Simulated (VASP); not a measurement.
## How U changes ZnCu

Wanted: how far the results for ZnCu hang on the Hubbard correction. The start is a cell from a database of measured crystal structures.

Method: PBE, spin-polarised from a ferromagnetic start; plane waves and PAW (Zn, Cu), in the first sound run; inputs show where later runs differ, in VASP 6.6.1.

## 1. The starting structure

The structure is cubic, space group Pm-3m (No. 221). Conventional cell: a = 2.945 Å, b = 2.945 Å, c = 2.945 Å, α = 90.00°, β = 90.00°, γ = 90.00°. Zn has 8 Cu at 2.55 Å nearest. Cu has 8 Zn at 2.55 Å nearest. Farther neighbours are not listed.

Structure file:

```xyz
4
Lattice="5.8900 0.0000 0.0000 0.0000 2.9450 0.0000 0.0000 0.0000 2.9450" Properties=species:S:1:pos:R:3 pbc="T T T"
Zn    1.4725    1.4725    1.4725
Zn    4.4175    1.4725    1.4725
Cu    0.0000    0.0000    0.0000
Cu    2.9450    0.0000    0.0000
```

## 2. Series over U, start order fm, U 0

U penalises partly filled orbitals; repeating the run over U shows how far moments and gap depend on it.

Contents of INCAR:

```
SYSTEM = ZnCu
PREC = Accurate
ENCUT = 360
EDIFF = 1E-06
NELM = 150
ISMEAR = 0
SIGMA = 0.05
LREAL = .FALSE.
ALGO = Normal
GGA = PE
NBANDS = 32
ISPIN = 2
MAGMOM = 0 0 0.6 0.6
LASPH = .TRUE.
LMAXMIX = 4
LORBIT = 11
LWAVE = .FALSE.
LCHARG = .FALSE.
AMIX = 0.2
BMIX = 1E-04
AMIX_MAG = 0.8
BMIX_MAG = 1E-04
NEDOS = 1200
```

Contents of POSCAR:

```
ZnCu
1.0
    5.8900000000      0.0000000000      0.0000000000
    0.0000000000      2.9450000000      0.0000000000
    0.0000000000      0.0000000000      2.9450000000
Zn Cu
2 2
Direct
    0.2500000000      0.5000000000      0.5000000000
    0.7500000000      0.5000000000      0.5000000000
    0.0000000000      0.0000000000      0.0000000000
    0.5000000000      0.0000000000      0.0000000000
```

Contents of KPOINTS:

```
Automatic mesh
0
Gamma
3 6 6
0 0 0
```

PAW data sets: Zn and Cu (PBE family, release 64).

Run with:

```
mpirun -np 1 vasp_std
```

Output:

```text
[banner, memory and clock lines left out]
running    1 mpi-ranks, on    1 nodes
 distrk:  each k-point on    1 cores,    1 groups
 distr:  one band on    1 cores,    1 groups

 POSCAR found type information on POSCAR ZnCu
 POSCAR found :  2 types and       4 ions
 LDA part: xc-table for (Slater+PW92), standard interpolation
 POSCAR, INCAR and KPOINTS ok, starting setup
 FFT: planning ... GRIDC
 FFT: planning ... GRID_SOFT
 FFT: planning ... GRID
 WAVECAR not read
 entering main loop
       N       E                     dE             d eps       ncg     rms          rms(c)
DAV:   1     0.276500661836E+03    0.27650E+03   -0.16593E+04  2688   0.188E+03
DAV:   2     0.904456669377E+01   -0.26746E+03   -0.25452E+03  2560   0.349E+02
DAV:   3    -0.117024234217E+02   -0.20747E+02   -0.20198E+02  2960   0.123E+02
DAV:   4    -0.119894582925E+02   -0.28703E+00   -0.28691E+00  2808   0.162E+01
DAV:   5    -0.119948802899E+02   -0.54220E-02   -0.54218E-02  3024   0.221E+00    0.143E+01
DAV:   6    -0.100471751505E+02    0.19477E+01   -0.61285E+00  3288   0.565E+01    0.431E+00
DAV:   7    -0.991791814011E+01    0.12926E+00   -0.76022E-01  3656   0.235E+01    0.402E+00
DAV:   8    -0.988476242687E+01    0.33156E-01   -0.82444E-02  4256   0.526E+00    0.309E+00
DAV:   9    -0.986023941436E+01    0.24523E-01   -0.26538E-02  3824   0.254E+00    0.753E-01
DAV:  10    -0.985783329405E+01    0.24061E-02   -0.62976E-03  3400   0.125E+00    0.121E-01
DAV:  11    -0.985772353689E+01    0.10976E-03   -0.48010E-04  3560   0.474E-01    0.309E-02
DAV:  12    -0.985773454321E+01   -0.11006E-04   -0.84051E-05  3432   0.119E-01    0.284E-02
DAV:  13    -0.985773209310E+01    0.24501E-05   -0.59461E-06  3048   0.233E-02    0.172E-02
DAV:  14    -0.985773016395E+01    0.19292E-05   -0.36347E-06  2352   0.312E-02    0.462E-03
DAV:  15    -0.985773019430E+01   -0.30347E-07   -0.71383E-07  1712   0.101E-02
   1 F= -.98577302E+01 E0= -.98558403E+01  d E =-.377977E-02  mag=    -0.0002
```

Elapsed: 1.7 min, on 1 MPI rank of AMD EPYC 7R43, shared host; peak memory 0.12 GiB.

The logs omit lines about the potential files and the build; timing stands in the text.

OUTCAR, selected parts (step 2):

```text
ion  position               nearest neighbor table
   1  0.250  0.500  0.500-   3 2.55   4 2.55   3 2.55   4 2.55   3 2.55   4 2.55   3 2.55   4 2.55
                             2 2.94   2 2.94
   2  0.750  0.500  0.500-   3 2.55   4 2.55   3 2.55   4 2.55   3 2.55   4 2.55   3 2.55   4 2.55
                             1 2.94   1 2.94
   3  0.000  0.000  0.000-   1 2.55   2 2.55   1 2.55   2 2.55   1 2.55   2 2.55   1 2.55   2 2.55

  LATTYP: Found a simple tetragonal cell.
 ALAT       =     2.9450000000
 C/A-ratio  =     2.0000000000

 Subroutine GETGRP returns: Found 16 space group operations
 (whereof 16 operations were pure point group operations)

The static configuration has the point symmetry D_4h.

 Found     20 irreducible k-points:

   k-points           NKPTS =     20   k-points in BZ     NKDIM =     20   number of bands    NBANDS=     32

   dimension x,y,z NGX =    36 NGY =   18 NGZ =   18
   dimension x,y,z NGXF=    72 NGYF=   36 NGZF=   36

   ENCUT  =  360.0 eV  26.46 Ry    5.14 a.u.   9.11  4.56  4.56*2*pi/ulx,y,z

   NELECT =      46.0000    total number of electrons

 k-points in reciprocal lattice and weights: Automatic mesh
   0.00000000  0.00000000  0.00000000       0.009
   0.33333333  0.00000000  0.00000000       0.019
   0.00000000  0.16666667  0.00000000       0.037
   0.33333333  0.16666667  0.00000000       0.074
   0.00000000  0.33333333  0.00000000       0.037
   0.33333333  0.33333333  0.00000000       0.074
   0.00000000  0.50000000  0.00000000       0.019
   0.33333333  0.50000000  0.00000000       0.037
   0.00000000  0.16666667  0.16666667       0.037
[...]
0.00000000  0.50000000  0.50000000       0.009
   0.33333333  0.50000000  0.50000000       0.019

 average (electrostatic) potential at core
       1 -34.1925       2 -34.1925       3 -66.1918       4 -66.1918

 E-fermi :   5.5058

 spin component 1
 k-point     1 :       0.0000    0.0000    0.0000
  band No.  band energies     occupation
    ...
     19       2.7247      1.00000
     20       2.7992      1.00000
     21       2.7992      1.00000
     22       2.7992      1.00000
     23       3.5217      1.00000
     24      11.7711      0.00000
     25      11.7711      0.00000
     26      11.7711      0.00000
     27      16.8021      0.00000
     28      16.8021      0.00000
    ...

 k-point     2 :       0.3333    0.0000    0.0000
  band No.  band energies     occupation
    ...
     19       2.6472      1.00000
     20       2.6472      1.00000
     21       2.7436      1.00000
     22       2.7808      1.00000
     23       4.7942      1.00000
     24       8.5505      0.00000
     25      12.5185      0.00000
     26      12.5185      0.00000
     27      14.5522      0.00000
     28      14.5522      0.00000
    ...

 k-point     3 :       0.0000    0.1667    0.0000
  band No.  band energies     occupation
    ...
     19       2.6472      1.00000
     20       2.6472      1.00000
     21       2.7055      1.00000
     22       2.7808      1.00000
     23       3.5492      1.00000
     24       8.5505      0.00000
     25      12.5185      0.00000
     26      12.5185      0.00000
     27      13.1654      0.00000
     28      13.8116      0.00000
    ...

 k-point     4 :       0.3333    0.1667    0.0000
  band No.  band energies     occupation
    ...
     19       2.4866      1.00000
     20       2.5725      1.00000
     21       2.7215      1.00000
     22       2.7565      1.00000
     23       5.2132      1.00000
     24       8.8500      0.00000
     25       9.4978      0.00000
     26      10.9224      0.00000
     27      13.2062      0.00000
     28      15.1169      0.00000
    ...

 k-point     5 :       0.0000    0.3333    0.0000
  band No.  band energies     occupation
    ...
     20       2.6687      1.00000
     21       2.7436      1.00000
     22       3.0313      1.00000
     23       3.6124      1.00000
     24       4.7942      1.00000
     25       9.2190      0.00000
     26       9.7120      0.00000
     27      14.5522      0.00000
     28      14.5522      0.00000
     29      17.9156      0.00000
    ...

 k-point     6 :       0.3333    0.3333    0.0000
  band No.  band energies     occupation
    ...
     19       2.4263      1.00000
     20       2.5186      1.00000
     21       2.6827      1.00000
     22       2.7215      1.00000
     23       5.2132      1.00000
     24       5.5371      0.18840
     25       7.8408      0.00000
     26      10.9224      0.00000
     27      12.6936      0.00000
     28      15.1169      0.00000
    ...

  Total        1.0563771      1.0563818      1.0563818     -0.0000000      0.0000000      0.0000000
  in kB       33.1316967     33.1318446     33.1318446     -0.0000000      0.0000000      0.0000000
  external PRESSURE =      33.1317953 kB  Pullay stress =       0.0000000 kB

  energy-cutoff  :      360.00
  volume of cell :       51.08
      direct lattice vectors                 reciprocal lattice vectors
     5.890000000  0.000000000  0.000000000     0.169779287  0.000000000  0.000000000
     0.000000000  2.945000000  0.000000000     0.000000000  0.339558574  0.000000000
     0.000000000  0.000000000  2.945000000     0.000000000  0.000000000  0.339558574

 POSITION                                       TOTAL-FORCE (eV/Angst)
 -----------------------------------------------------------------------------------
      1.47250      1.47250      1.47250         0.000000      0.000000      0.000000
      4.41750      1.47250      1.47250         0.000000      0.000000      0.000000
      0.00000      0.00000      0.00000         0.000000      0.000000      0.000000
      2.94500      0.00000      0.00000        -0.000000     -0.000000     -0.000000
 -----------------------------------------------------------------------------------
    total drift:                                0.000000     -0.000000     -0.000000

  FREE ENERGIE OF THE ION-ELECTRON SYSTEM (eV)
  ---------------------------------------------------
  free  energy   TOTEN  =        -9.8577301943 eV

  energy  without entropy=       -9.8539504210  energy(sigma->0) =       -9.85584031

 total charge
# of ion       s       p       d       tot
------------------------------------------
    1        0.587   0.517   9.736  10.839
    2        0.587   0.517   9.736  10.839
    3        0.432   0.380   9.173   9.985
    4        0.432   0.380   9.173   9.985
--------------------------------------------------
tot          2.037   1.794  37.817  41.649

 magnetization (x)
# of ion       s       p       d       tot
------------------------------------------
    1       -0.000  -0.000  -0.000  -0.000
    2       -0.000  -0.000  -0.000  -0.000
    3       -0.000  -0.000  -0.000  -0.000
    4       -0.000  -0.000  -0.000  -0.000
--------------------------------------------------
tot         -0.000  -0.000  -0.000  -0.000

[... 6 further parts left out ...]
```

The k-mesh is coarse for a metal.

Numbers from this step:

| Property | Result |
| --- | --- |
| electronic cycles | 15 |
| electrons | 46 |
| free energy (TOTEN) | -9.858 eV |
| energy at zero smearing | -9.856 eV |
| Fermi energy | 5.506 eV |
| labelled metallic, from the levels on this mesh | yes |

The spin moment in the PAW sphere vanishes on all atoms.

Energy at zero smearing: -9.85584 eV.

## 3. Series over U, start order AFM, U 0

This step: PBE, spin-polarised from an antiferromagnetic start; plane waves and PAW (Zn, Cu) (VASP 6.6.1).

INCAR: that of step 2 with these lines changed.

```diff
@@ -12,3 +12,3 @@
 ISPIN = 2
-MAGMOM = 0 0 0.6 0.6
+MAGMOM = 0 0 0.6 -0.6
 LASPH = .TRUE.
```

POSCAR is that of step 2.

KPOINTS is that of step 2.

Run with:

```
mpirun -np 1 vasp_std
```

Output:

```text
[... set-up lines as in an earlier step ...]
 entering main loop
       N       E                     dE             d eps       ncg     rms          rms(c)
DAV:   1     0.276092750089E+03    0.27609E+03   -0.16846E+04  2696   0.191E+03
DAV:   2     0.899911202500E+01   -0.26709E+03   -0.25429E+03  2560   0.349E+02
DAV:   3    -0.116967596220E+02   -0.20696E+02   -0.20075E+02  2976   0.122E+02
DAV:   4    -0.119860309017E+02   -0.28927E+00   -0.28917E+00  2792   0.162E+01
DAV:   5    -0.119914881515E+02   -0.54572E-02   -0.54570E-02  3056   0.222E+00    0.145E+01
DAV:   6    -0.100493286906E+02    0.19422E+01   -0.62773E+00  3224   0.570E+01    0.422E+00
DAV:   7    -0.991769184263E+01    0.13164E+00   -0.77632E-01  3632   0.240E+01    0.401E+00
DAV:   8    -0.988514441962E+01    0.32547E-01   -0.91331E-02  4472   0.556E+00    0.307E+00
DAV:   9    -0.986063031521E+01    0.24514E-01   -0.24889E-02  3664   0.256E+00    0.800E-01
DAV:  10    -0.985803368405E+01    0.25966E-02   -0.48650E-03  3512   0.107E+00    0.213E-01
DAV:  11    -0.985774296454E+01    0.29072E-03   -0.10885E-03  3280   0.677E-01    0.384E-02
DAV:  12    -0.985774481095E+01   -0.18464E-05   -0.18150E-04  4096   0.365E-01    0.476E-02
DAV:  13    -0.985773245910E+01    0.12352E-04   -0.20636E-05  3080   0.788E-02    0.138E-02
DAV:  14    -0.985773004467E+01    0.24144E-05   -0.62104E-06  3064   0.687E-02    0.224E-03
DAV:  15    -0.985773012435E+01   -0.79681E-07   -0.11499E-06  1928   0.870E-03
   1 F= -.98577301E+01 E0= -.98558389E+01  d E =-.378251E-02  mag=    -0.0000
```

Elapsed: 98 s, on 1 MPI rank; peak memory 0.11 GiB.

Parts of OUTCAR (step 3):

```text
The static configuration has the point symmetry D_4h.

 Found     20 irreducible k-points:

   NELECT =      46.0000    total number of electrons

 E-fermi :   5.5059

 spin component 1
 k-point     1 :       0.0000    0.0000    0.0000
  band No.  band energies     occupation
    ...
     19       2.7250      1.00000
     20       2.7996      1.00000
     21       2.7996      1.00000
     22       2.7996      1.00000
     23       3.5220      1.00000
     24      11.7711      0.00000
     25      11.7711      0.00000
     26      11.7711      0.00000
     27      16.8021      0.00000
     28      16.8021      0.00000
    ...

 k-point     2 :       0.3333    0.0000    0.0000
  band No.  band energies     occupation
    ...
     19       2.6476      1.00000
     20       2.6476      1.00000
     21       2.7440      1.00000
     22       2.7812      1.00000
     23       4.7943      1.00000
     24       8.5505      0.00000
     25      12.5185      0.00000
     26      12.5185      0.00000
     27      14.5522      0.00000
     28      14.5522      0.00000
    ...

 k-point     3 :       0.0000    0.1667    0.0000
  band No.  band energies     occupation
    ...
     19       2.6476      1.00000
     20       2.6476      1.00000
     21       2.7058      1.00000
     22       2.7812      1.00000
     23       3.5495      1.00000
     24       8.5505      0.00000
     25      12.5185      0.00000
     26      12.5185      0.00000
     27      13.1654      0.00000
     28      13.8117      0.00000
    ...

 k-point     4 :       0.3333    0.1667    0.0000
  band No.  band energies     occupation
    ...
     19       2.4869      1.00000
     20       2.5728      1.00000
     21       2.7218      1.00000
     22       2.7568      1.00000
     23       5.2133      1.00000
     24       8.8500      0.00000
     25       9.4978      0.00000
     26      10.9224      0.00000
     27      13.2062      0.00000
     28      15.1169      0.00000
    ...

  Total        1.0291005      1.0291823      1.0291823      0.0000000      0.0000000      0.0000000
  in kB       32.2762074     32.2787730     32.2787730      0.0000000      0.0000000      0.0000000
  external PRESSURE =      32.2779178 kB  Pullay stress =       0.0000000 kB

 POSITION                                       TOTAL-FORCE (eV/Angst)
 -----------------------------------------------------------------------------------
      1.47250      1.47250      1.47250         0.000000     -0.000000     -0.000000
      4.41750      1.47250      1.47250         0.000000     -0.000000     -0.000000
      0.00000      0.00000      0.00000        -0.000000     -0.000000     -0.000000
      2.94500      0.00000      0.00000        -0.000000      0.000000      0.000000
 -----------------------------------------------------------------------------------
    total drift:                                0.000000     -0.000000     -0.000000

  FREE ENERGIE OF THE ION-ELECTRON SYSTEM (eV)
  ---------------------------------------------------
  free  energy   TOTEN  =        -9.8577301243 eV

  energy  without entropy=       -9.8539476110  energy(sigma->0) =       -9.85583887

 total charge
# of ion       s       p       d       tot
------------------------------------------
    1        0.587   0.517   9.736  10.839
    2        0.587   0.517   9.736  10.839
    3        0.432   0.380   9.173   9.985
    4        0.432   0.380   9.173   9.985
--------------------------------------------------
tot          2.037   1.795  37.817  41.649

 magnetization (x)
# of ion       s       p       d       tot
------------------------------------------
    1        0.000   0.000   0.000   0.000
    2        0.000   0.000   0.000   0.000
    3        0.000   0.000  -0.000  -0.000
    4       -0.000  -0.000   0.000   0.000
--------------------------------------------------
tot          0.000   0.000   0.000   0.000

[... 8 parts as in an earlier step ...]

[... 4 further parts left out ...]
```

Numbers from this step:

```
DOS at the Fermi level : 3.428 states/eV/cell
```

The density of states has structure finer than the step of the table below, so its rows give means over 1 eV, whole bins alone (the curve runs from -11.6 to 7.90 eV). Peaks (eV: height): total -7.4: 33.5, -3.5: 21.3, -3.1: 24.0, -2.9: 24.1; Zn s -5.1: 1.02, 2.6: 1.36, 4.0: 1.04, 5.1: 0.946; Zn p 4.0: 1.32, 5.4: 1.45, 5.8: 0.954, 7.7: 1.28; Zn d -7.4: 30.2; Cu s -7.9: 0.670, 2.6: 0.717, 4.6: 1.11, 6.3: 0.787.

Means over bins of 0.072 eV. Density of states against energy, zero at the Fermi level; means over each step; values in states/eV/cell:

```
energy (eV)  total    Zn s     Zn p    Zn d    Cu s     Cu p     Cu d
        -11      0       0        0       0       0        0        0
        -10  0.130  0.0404  0.00132  2.6e-4  0.0307  0.00127        0
         -9  0.418   0.118   0.0117  0.0138  0.0874   0.0110  0.00136
         -8   7.08   0.230   0.0538    5.64   0.221   0.0776    0.130
         -7   13.9   0.127   0.0565    12.7  0.0587   0.0773    0.223
         -6  0.723   0.133   0.0506   0.127  0.0612   0.0428   0.0823
         -5   2.12   0.326    0.112   0.284  0.0862   0.0920    0.715
         -4   5.19  0.0459    0.242   0.221  0.0861   0.0770     3.87
         -3   12.8  0.0199    0.149   0.316  0.0346   0.0860     11.6
         -2   1.84  0.0467    0.130  0.0453  0.0681    0.109     1.15
         -1  0.883  0.0203    0.111  0.0412  0.0584   0.0882    0.343
          0   1.56   0.100    0.224  0.0796   0.109    0.183    0.418
          1  0.449       0   0.0993  0.0220       0   0.0833   0.0839
          2  0.817   0.131   0.0532  0.0691   0.125   0.0505    0.170
          3   1.25   0.145    0.172  0.0867   0.119    0.147    0.185
          4   1.66   0.283    0.233   0.103   0.136    0.168    0.218
          5   1.48   0.171    0.222   0.110   0.175    0.162    0.148
          6   1.44  0.0853    0.232   0.111   0.172    0.218    0.119
          7   1.02  0.0967    0.222  0.0603  0.0437    0.161   0.0728
```

Energy at zero smearing: -9.85584 eV.

[end of part 1 of 3]

[Lines on the potential files, build, host, timing and source positions are cut from VASP's logs without a mark.]

[Logs are printed without paths, hosts, clocks, repeated set-up lines and the standing remarks that a program may print on its own settings, such as how far it seeks lower states.]

[Hosts, paths, dates, database ids (printed as entryN), source tags and the programs' standing remarks are cut or masked in the printed files.]

[In band tables of VASP the shares of atoms and orbitals are scaled to a sum of 1 inside the atoms' spheres.]

[Runs that stopped without an error message from VASP are left out.]
